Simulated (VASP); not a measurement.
## Dynamics of Selenium at finite temperature

Aim: follow Selenium in time and read averages from the run. The start is a cell from a database of measured crystal structures.

Main program and level: VASP 6.6.1; PBE; plane waves and PAW (Se).

### 1. Starting point

It takes space group P3_121 (No. 152, trigonal). The conventional cell has a = 4.366 Å, b = 4.366 Å, c = 4.954 Å, α = 90.00°, β = 90.00°, γ = 120.00°. Se has 2 Se at 2.37 Å nearest.

### 2. Relax the host

The later steps need the crystal at this functional's own lattice; a raised cutoff keeps the stress reliable while the cell changes.

File INCAR:

```
SYSTEM = Se
PREC = Accurate
ENCUT = 350
EDIFF = 1E-06
NELM = 120
ISMEAR = 0
SIGMA = 0.1
LREAL = .FALSE.
ALGO = Normal
GGA = PE
NBANDS = 15
LORBIT = 11
LWAVE = .FALSE.
LCHARG = .FALSE.
KPAR = 4
LASPH = .TRUE.
IBRION = 2
NSW = 40
ISIF = 3
EDIFFG = -0.02
POTIM = 0.4
```

File POSCAR:

```
Se
1.0
    4.3662000000      0.0000000000      0.0000000000
   -2.1831000000      3.7812401180      0.0000000000
    0.0000000000      0.0000000000      4.9536000000
Se
3
Direct
    0.7746000000      0.7746000000      0.0000000000
    0.0000000000      0.2254000000      0.6666666667
    0.2254000000      0.0000000000      0.3333333333
```

File KPOINTS:

```
Automatic mesh
0
Gamma
5 5 4
0 0 0
```

Potentials, in the order of the species: Se (PBE family, release 64).

Started as:

```
mpirun -np 4 vasp_std
```

Log:

```text
[banner, memory and clock lines left out]
running    4 mpi-ranks, on    1 nodes
 distrk:  each k-point on    1 cores,    4 groups
 distr:  one band on    1 cores,    1 groups

 POSCAR found type information on POSCAR Se
 POSCAR found :  1 types and       3 ions
 LDA part: xc-table for (Slater+PW92), standard interpolation
 POSCAR, INCAR and KPOINTS ok, starting setup
 FFT: planning ... GRIDC
 FFT: planning ... GRID_SOFT
 FFT: planning ... GRID
 WAVECAR not read
 entering main loop
       N       E                     dE             d eps       ncg     rms          rms(c)
DAV:   1     0.665330705956E+02    0.66533E+02   -0.57326E+03   510   0.722E+02
DAV:   2    -0.669893711702E+01   -0.73232E+02   -0.69689E+02   700   0.144E+02
DAV:   3    -0.105209794163E+02   -0.38220E+01   -0.38137E+01   615   0.380E+01
DAV:   4    -0.105455535742E+02   -0.24574E-01   -0.24570E-01   678   0.363E+00
DAV:   5    -0.105457562401E+02   -0.20267E-03   -0.20266E-03   615   0.310E-01    0.705E+00
DAV:   6    -0.104875590784E+02    0.58197E-01   -0.36265E-02   559   0.124E+00    0.436E+00
DAV:   7    -0.104677725537E+02    0.19787E-01   -0.74475E-02   615   0.175E+00    0.201E-01
DAV:   8    -0.104670975184E+02    0.67504E-03   -0.89482E-03   552   0.606E-01    0.103E-01
DAV:   9    -0.104672058989E+02   -0.10838E-03   -0.30227E-04   713   0.116E-01    0.339E-02
DAV:  10    -0.104672505685E+02   -0.44670E-04   -0.52429E-05   580   0.503E-02    0.694E-03
DAV:  11    -0.104672540880E+02   -0.35195E-05   -0.86590E-06   706   0.182E-02    0.390E-03
DAV:  12    -0.104672539163E+02    0.17172E-06   -0.17003E-06   500   0.877E-03
   1 F= -.10467254E+02 E0= -.10467254E+02  d E =-.104673E+02
 curvature:   0.00 expect dE= 0.000E+00 dE for cont linesearch  0.000E+00
 trial: gam= 0.00000 g(F)=  0.223E-01 g(S)=  0.921E-01 ort = 0.000E+00 (trialstep = 0.100E+01)
 search vector abs. value=  0.114E+00
 bond charge predicted
       N       E                     dE             d eps       ncg     rms          rms(c)
DAV:   1    -0.106213328097E+02   -0.15408E+00   -0.43069E+00   510   0.114E+01    0.197E+00
DAV:   2    -0.105281041152E+02    0.93229E-01   -0.17181E-01   657   0.245E+00    0.108E+00
DAV:   3    -0.104912434991E+02    0.36861E-01   -0.10887E-01   524   0.166E+00    0.239E-01
DAV:   4    -0.104913312625E+02   -0.87763E-04   -0.15132E-03   657   0.239E-01    0.144E-01
DAV:   5    -0.104913637606E+02   -0.32498E-04   -0.21758E-04   615   0.962E-02    0.313E-02
DAV:   6    -0.104913717521E+02   -0.79916E-05   -0.19046E-05   643   0.279E-02    0.122E-02
DAV:   7    -0.104913733256E+02   -0.15734E-05   -0.15787E-06   486   0.836E-03    0.470E-03
DAV:   8    -0.104913742392E+02   -0.91366E-06   -0.12479E-06   451   0.661E-03
   2 F= -.10491374E+02 E0= -.10491374E+02  d E =-.241203E-01
[... from here on, the cycles between the ionic steps are left out ...]
   3 F= -.10502332E+02 E0= -.10502332E+02  d E =-.350778E-01
   4 F= -.10503354E+02 E0= -.10503354E+02  d E =-.102215E-02
   5 F= -.10504877E+02 E0= -.10504877E+02  d E =-.254556E-02
   6 F= -.10504904E+02 E0= -.10504904E+02  d E =-.257213E-02
   7 F= -.10505228E+02 E0= -.10505228E+02  d E =-.323774E-03
   8 F= -.10505979E+02 E0= -.10505979E+02  d E =-.107550E-02
   9 F= -.10506470E+02 E0= -.10506470E+02  d E =-.156646E-02
  10 F= -.10506571E+02 E0= -.10506571E+02  d E =-.100789E-03
  11 F= -.10506821E+02 E0= -.10506821E+02  d E =-.350933E-03
  12 F= -.10507093E+02 E0= -.10507093E+02  d E =-.622873E-03
  13 F= -.10506773E+02 E0= -.10506773E+02  d E =-.302862E-03
 curvature:  20.72 expect dE= 0.113E-01 dE for cont linesearch  0.128E-02
 ZBRENT: bracketing found
 ZBRENT: interpolating
 opt :   0.9489  next Energy=   -10.507134 (dE=-0.664E-03)
 bond charge predicted
       N       E                     dE             d eps       ncg     rms          rms(c)
DAV:   1    -0.105152660035E+02   -0.84929E-02   -0.28291E-01   510   0.282E+00    0.388E-01
DAV:   2    -0.105091281395E+02    0.61379E-02   -0.11088E-02   650   0.610E-01    0.214E-01
DAV:   3    -0.105071022475E+02    0.20259E-02   -0.65192E-03   517   0.409E-01    0.599E-02
DAV:   4    -0.105071109152E+02   -0.86677E-05   -0.15135E-04   650   0.777E-02    0.430E-02
DAV:   5    -0.105071172578E+02   -0.63426E-05   -0.39354E-05   608   0.368E-02    0.118E-02
DAV:   6    -0.105071174490E+02   -0.19122E-06   -0.49081E-06   657   0.125E-02
  14 F= -.10507117E+02 E0= -.10507117E+02  d E =-.647104E-03
 curvature:  -0.67 expect dE=-0.448E-05 dE for cont linesearch -0.140E-05
 trial: gam=-0.01277 g(F)=  0.846E-07 g(S)=  0.665E-05 ort =-0.180E-03 (trialstep = 0.247E+00)
 search vector abs. value=  0.138E-04
 reached required accuracy - stopping structural energy minimisation
```

Wall time 27 s (4 MPI ranks of Intel Xeon 6975P-C (Granite Rapids), shared host); peak memory 0.6 GiB; 86 s of CPU time.

The logs omit lines about the potential files and the build; timing stands in the text.

OUTCAR, selected parts (step 2):

```text
ion  position               nearest neighbor table
   1  0.775  0.775  0.000-   2 2.37   3 2.37
   2  0.000  0.225  0.667-   1 2.37   3 2.37
   3  0.225  0.000  0.333-   1 2.37   2 2.37

  LATTYP: Found a hexagonal cell.
 ALAT       =     4.3662000000
 C/A-ratio  =     1.1345334616

 Subroutine GETGRP returns: Found  6 space group operations
 (whereof  2 operations were pure point group operations)

The static configuration has the point symmetry C_2 .
 The point group associated with its full space group is D_3 .

 Found     17 irreducible k-points:

   k-points           NKPTS =     17   k-points in BZ     NKDIM =     17   number of bands    NBANDS=     15

   dimension x,y,z NGX =    28 NGY =   28 NGZ =   30
   dimension x,y,z NGXF=    56 NGYF=   56 NGZF=   60

   ENCUT  =  350.0 eV  25.72 Ry    5.07 a.u.   6.66  6.66  7.56*2*pi/ulx,y,z

   NELECT =      18.0000    total number of electrons

 k-points in reciprocal lattice and weights: Automatic mesh
   0.00000000  0.00000000  0.00000000       0.010
   0.20000000 -0.00000000  0.00000000       0.060
   0.40000000 -0.00000000  0.00000000       0.060
   0.20000000  0.20000000  0.00000000       0.060
   0.40000000  0.20000000  0.00000000       0.060
   0.00000000  0.00000000  0.25000000       0.020
   0.20000000 -0.00000000  0.25000000       0.060
   0.00000000  0.20000000  0.25000000       0.060
   0.40000000 -0.00000000  0.25000000       0.060
[...]
0.20000000  0.20000000  0.50000000       0.060
   0.40000000  0.20000000  0.50000000       0.060

 average (electrostatic) potential at core
       1 -56.8098       2 -56.8098       3 -56.8098

 E-fermi :   2.2511

 k-point     1 :       0.0000    0.0000    0.0000
  band No.  band energies     occupation
    ...
      5      -1.8505      2.00000
      6      -1.5650      2.00000
      7       0.0181      2.00000
      8       0.0181      2.00000
      9       1.5489      2.00000
     10       3.7768      0.00000
     11       3.7768      0.00000
     12       4.1415      0.00000
     13       7.7713      0.00000
     14       8.5131      0.00000
    ...

 k-point     2 :       0.2000   -0.0000    0.0000
  band No.  band energies     occupation
    ...
      5      -2.1516      2.00000
      6      -1.4311      2.00000
      7      -0.0031      2.00000
      8       0.3107      2.00000
      9       1.3045      2.00000
     10       3.7661      0.00000
     11       3.8189      0.00000
     12       4.4887      0.00000
     13       7.9912      0.00000
     14       8.2632      0.00000
    ...

 k-point     3 :       0.4000   -0.0000    0.0000
  band No.  band energies     occupation
    ...
      5      -2.4767      2.00000
      6      -1.3285      2.00000
      7      -0.5067      2.00000
      8       0.1917      2.00000
      9       1.0301      2.00000
     10       3.8502      0.00000
     11       4.2079      0.00000
     12       5.4516      0.00000
     13       7.6038      0.00000
     14       8.9542      0.00000
    ...

  Total       -0.0081706     -0.0081706      0.0195796      0.0000000      0.0000000     -0.0000000
  in kB       -0.1470221     -0.1470221      0.3523146      0.0000000      0.0000000     -0.0000000
  external PRESSURE =       0.0194235 kB  Pullay stress =       0.0000000 kB

  energy-cutoff  :      350.00
  volume of cell :       89.04
      direct lattice vectors                 reciprocal lattice vectors
     4.514268202 -0.000000000 -0.000000000     0.221519847  0.127894543 -0.000000000
    -2.257134101  3.909470943  0.000000000     0.000000000  0.255789086 -0.000000000
     0.000000000  0.000000000  5.045187903     0.000000000  0.000000000  0.198208673

 POSITION                                       TOTAL-FORCE (eV/Angst)
 -----------------------------------------------------------------------------------
      1.76127      3.05061     -0.00000        -0.000428     -0.000740      0.000000
     -0.49586      0.85886      3.36346        -0.000428      0.000740      0.000000
      0.99172     -0.00000      1.68173         0.000855     -0.000000     -0.000000
 -----------------------------------------------------------------------------------
    total drift:                                0.000000     -0.000000     -0.000000

  FREE ENERGIE OF THE ION-ELECTRON SYSTEM (eV)
  ---------------------------------------------------
  free  energy   TOTEN  =       -10.5071174490 eV

  energy  without entropy=      -10.5071174490  energy(sigma->0) =      -10.50711745

 reached required accuracy - stopping structural energy minimisation

 total charge
# of ion       s       p       d       tot
------------------------------------------
    1        1.510   2.165   0.051   3.726
    2        1.510   2.165   0.051   3.726
    3        1.510   2.165   0.051   3.726
--------------------------------------------------
tot          4.531   6.495   0.153  11.178

[... 3 further parts left out ...]
```

CONTCAR:

```
Se
   1.00000000000000
     4.5142682023098812   -0.0000000000000001   -0.0000000000000000
    -2.2571341011549406    3.9094709426926761    0.0000000000000000
     0.0000000000000000    0.0000000000000000    5.0451879034834475
  Se
     3
Direct
     0.7803135088025794    0.7803135088025794    0.0000000000000000
     0.0000000000000000    0.2196864911974204    0.6666666667000030
     0.2196864911974205    0.0000000000000000    0.3333333332999970
```

The gap is read on the k-mesh alone, so it is an upper bound where the band edges lie off the mesh. After so large a change of volume the plane waves of the start cell no longer fit, so the final stress carries a basis-set error. The run keeps the 6 symmetry operations of its start, so it cannot find a distortion of lower symmetry.

Step by step:

| step | energy less that of the first step (eV) | largest force (eV/Å) | pressure (GPa) | volume (Å³) |
| --- | --- | --- | --- | --- |
| 1 | 0.0000 | 0.4390 | 2.90 | 81.78 |
| 2 | -0.0241 | 0.3507 | -1.27 | 86.54 |
| 3 | -0.0351 | 0.0876 | 0.11 | 84.76 |
| 4 | -0.0361 | 0.0717 | 0.09 | 84.98 |
| 5 | -0.0376 | 0.0223 | 0.05 | 85.63 |
| 6 | -0.0376 | 0.0148 | 0.05 | 85.73 |
| 7 | -0.0380 | 0.0078 | 0.07 | 85.92 |
| 8 | -0.0387 | 0.0132 | 0.14 | 86.48 |
| 9 | -0.0392 | 0.0603 | 0.32 | 87.61 |
| 10 | -0.0393 | 0.0564 | 0.30 | 87.72 |
| 11 | -0.0396 | 0.0427 | 0.21 | 88.04 |
| 12 | -0.0398 | 0.0150 | 0.09 | 88.69 |
| 13 | -0.0395 | 0.0398 | -0.17 | 90.00 |
| 14 | -0.0399 | 0.0009 | 0.00 | 89.04 |

| conventional cell, symmetrised | before | after | change |
| --- | --- | --- | --- |
| a (Å) | 4.366 | 4.514 | +3.4 % |
| b (Å) | 4.366 | 4.514 | +3.4 % |
| c (Å) | 4.954 | 5.045 | +1.8 % |
| volume (Å³/atom) | 27.26 | 29.68 | +8.9 % |

The atoms that moved most (Å, as changes of fractional coordinates times the final cell):

| atom | dx | dy | dz | length |
| --- | --- | --- | --- | --- |
| Se3 | -0.026 | 0.000 | 0.000 | 0.026 |
| Se2 | 0.013 | -0.022 | 0.000 | 0.026 |
| Se1 | 0.013 | 0.022 | 0.000 | 0.026 |

The relaxed structure:

```xyz
3
Lattice="4.5143 0.0000 0.0000 -2.2571 3.9095 0.0000 0.0000 0.0000 5.0452" Properties=species:S:1:pos:R:3 pbc="T T T"
Se    1.7613    3.0506    0.0000
Se   -0.4959    0.8589    3.3635
Se    0.9917    0.0000    1.6817
```

A gap read on the k-mesh alone can miss the band edges.

Numbers from this step:

```
electronic cycles                               : 87
electrons                                       : 18
free energy (TOTEN)                             : -10.51 eV
Fermi energy                                    : 2.251 eV
labelled metallic, from the levels on this mesh : no
gap on the k-mesh                               : 1.301 eV
least direct gap on the k-mesh                  : 1.301 eV
```

The run ended after 14 ionic steps, 0.040 eV below its first step, once forces and stress met EDIFFG = -0.02.

### 3. Relax the host again, on a new basis

The volume changed by more than 5 %, so the plane waves of the start no longer fit; a second relaxation removes that error.

Edit INCAR of step 2 so:

```diff
@@ -17,3 +17,3 @@
 IBRION = 2
-NSW = 40
+NSW = 30
 ISIF = 3
```

File POSCAR:

```
Se
1.0
    4.5142682023      0.0000000000      0.0000000000
   -2.2571341012      3.9094709427      0.0000000000
    0.0000000000      0.0000000000      5.0451879035
Se
3
Direct
    0.7803135088      0.7803135088      0.0000000000
    0.0000000000      0.2196864912      0.6666666667
    0.2196864912      0.0000000000      0.3333333333
```

KPOINTS is that of step 2.

Started as:

```
mpirun -np 4 vasp_std
```

Log:

```text
[... set-up lines as in an earlier step ...]
 entering main loop
       N       E                     dE             d eps       ncg     rms          rms(c)
DAV:   1     0.690923758815E+02    0.69092E+02   -0.57444E+03   510   0.720E+02
DAV:   2    -0.613976720257E+01   -0.75232E+02   -0.72224E+02   657   0.143E+02
DAV:   3    -0.105627946019E+02   -0.44230E+01   -0.44044E+01   629   0.400E+01
DAV:   4    -0.105945704295E+02   -0.31776E-01   -0.31768E-01   685   0.402E+00
DAV:   5    -0.105948304447E+02   -0.26002E-03   -0.26001E-03   629   0.350E-01    0.646E+00
DAV:   6    -0.105309887899E+02    0.63842E-01   -0.38802E-02   636   0.128E+00    0.399E+00
DAV:   7    -0.105088308678E+02    0.22158E-01   -0.78843E-02   594   0.179E+00    0.201E-01
DAV:   8    -0.105082425964E+02    0.58827E-03   -0.93807E-03   573   0.609E-01    0.984E-02
DAV:   9    -0.105083754756E+02   -0.13288E-03   -0.29621E-04   720   0.117E-01    0.316E-02
DAV:  10    -0.105084208541E+02   -0.45379E-04   -0.60875E-05   636   0.534E-02    0.792E-03
DAV:  11    -0.105084245533E+02   -0.36992E-05   -0.97354E-06   699   0.188E-02    0.397E-03
DAV:  12    -0.105084243550E+02    0.19833E-06   -0.19288E-06   507   0.921E-03
   1 F= -.10508424E+02 E0= -.10508424E+02  d E =-.105084E+02
 curvature:   0.00 expect dE= 0.000E+00 dE for cont linesearch  0.000E+00
 trial: gam= 0.00000 g(F)=  0.115E-06 g(S)=  0.674E-05 ort = 0.000E+00 (trialstep = 0.100E+01)
 search vector abs. value=  0.685E-05
 reached required accuracy - stopping structural energy minimisation
```

It took 3.8 s on 4 MPI ranks; peak memory 0.58 GiB.

From OUTCAR (step 3):

```text
  LATTYP: Found a hexagonal cell.
 ALAT       =     4.5142682023
 C/A-ratio  =     1.1176092508

 Found     17 irreducible k-points:

   dimension x,y,z NGX =    28 NGY =   28 NGZ =   32
   dimension x,y,z NGXF=    56 NGYF=   56 NGZF=   64

   ENCUT  =  350.0 eV  25.72 Ry    5.07 a.u.   6.89  6.89  7.70*2*pi/ulx,y,z

   NELECT =      18.0000    total number of electrons

 E-fermi :   2.2505

 k-point     1 :       0.0000    0.0000    0.0000
  band No.  band energies     occupation
    ...
      5      -1.8510      2.00000
      6      -1.5654      2.00000
      7       0.0178      2.00000
      8       0.0178      2.00000
      9       1.5485      2.00000
     10       3.7765      0.00000
     11       3.7765      0.00000
     12       4.1412      0.00000
     13       7.7705      0.00000
     14       8.5123      0.00000
    ...

 k-point     2 :       0.2000   -0.0000    0.0000
  band No.  band energies     occupation
    ...
      5      -2.1520      2.00000
      6      -1.4314      2.00000
      7      -0.0035      2.00000
      8       0.3103      2.00000
      9       1.3042      2.00000
     10       3.7657      0.00000
     11       3.8185      0.00000
     12       4.4884      0.00000
     13       7.9905      0.00000
     14       8.2624      0.00000
    ...

  Total       -0.0083982     -0.0083982      0.0195618      0.0000000      0.0000000      0.0000000
  in kB       -0.1511179     -0.1511179      0.3519958      0.0000000      0.0000000      0.0000000
  external PRESSURE =       0.0165867 kB  Pullay stress =       0.0000000 kB

  energy-cutoff  :      350.00
  volume of cell :       89.04
      direct lattice vectors                 reciprocal lattice vectors
     4.514268202  0.000000000  0.000000000     0.221519847  0.127894543  0.000000000
    -2.257134101  3.909470943  0.000000000     0.000000000  0.255789086  0.000000000
     0.000000000  0.000000000  5.045187903     0.000000000  0.000000000  0.198208673

 POSITION                                       TOTAL-FORCE (eV/Angst)
 -----------------------------------------------------------------------------------
      1.76127      3.05061      0.00000        -0.000498     -0.000863      0.000000
     -0.49586      0.85886      3.36346        -0.000498      0.000863      0.000000
      0.99172      0.00000      1.68173         0.000996      0.000000     -0.000000
 -----------------------------------------------------------------------------------
    total drift:                               -0.000003     -0.000006      0.000000

  FREE ENERGIE OF THE ION-ELECTRON SYSTEM (eV)
  ---------------------------------------------------
  free  energy   TOTEN  =       -10.5084243550 eV

  energy  without entropy=      -10.5084243550  energy(sigma->0) =      -10.50842435

 total charge
# of ion       s       p       d       tot
------------------------------------------
    1        1.510   2.166   0.051   3.727
    2        1.510   2.166   0.051   3.727
    3        1.510   2.166   0.051   3.727
--------------------------------------------------
tot          4.531   6.497   0.153  11.180

[... 4 parts as in an earlier step ...]

[... 7 further parts left out ...]
```

CONTCAR:

```
Se
   1.00000000000000
     4.5142682023000003    0.0000000000000000    0.0000000000000000
    -2.2571341012000001    3.9094709427000001    0.0000000000000000
     0.0000000000000000    0.0000000000000000    5.0451879034999996
  Se
     3
Direct
     0.7803135087999991    0.7803135087999991    0.0000000000000000
     0.0000000000000000    0.2196864912000009    0.6666666667000030
     0.2196864912000009    0.0000000000000000    0.3333333332999970
```

Little changed from the start: no atom moved by 0.005 Å and no cell edge by 0.1 %.

Numbers from this step:

- electronic cycles: 12

The start already met the threshold, so nothing moved.

(Part 1 of 3 ends here.)

[Lines on the potential files, build, host, timing and source positions are cut from VASP's logs without a mark.]

[Logs are printed without paths, hosts, clocks, repeated set-up lines and the standing remarks that a program may print on its own settings, such as how far it seeks lower states.]

[Hosts, paths, dates, database ids (printed as entryN), source tags and the programs' standing remarks are cut or masked in the printed files.]

[Runs that stopped without an error message from VASP are left out.]
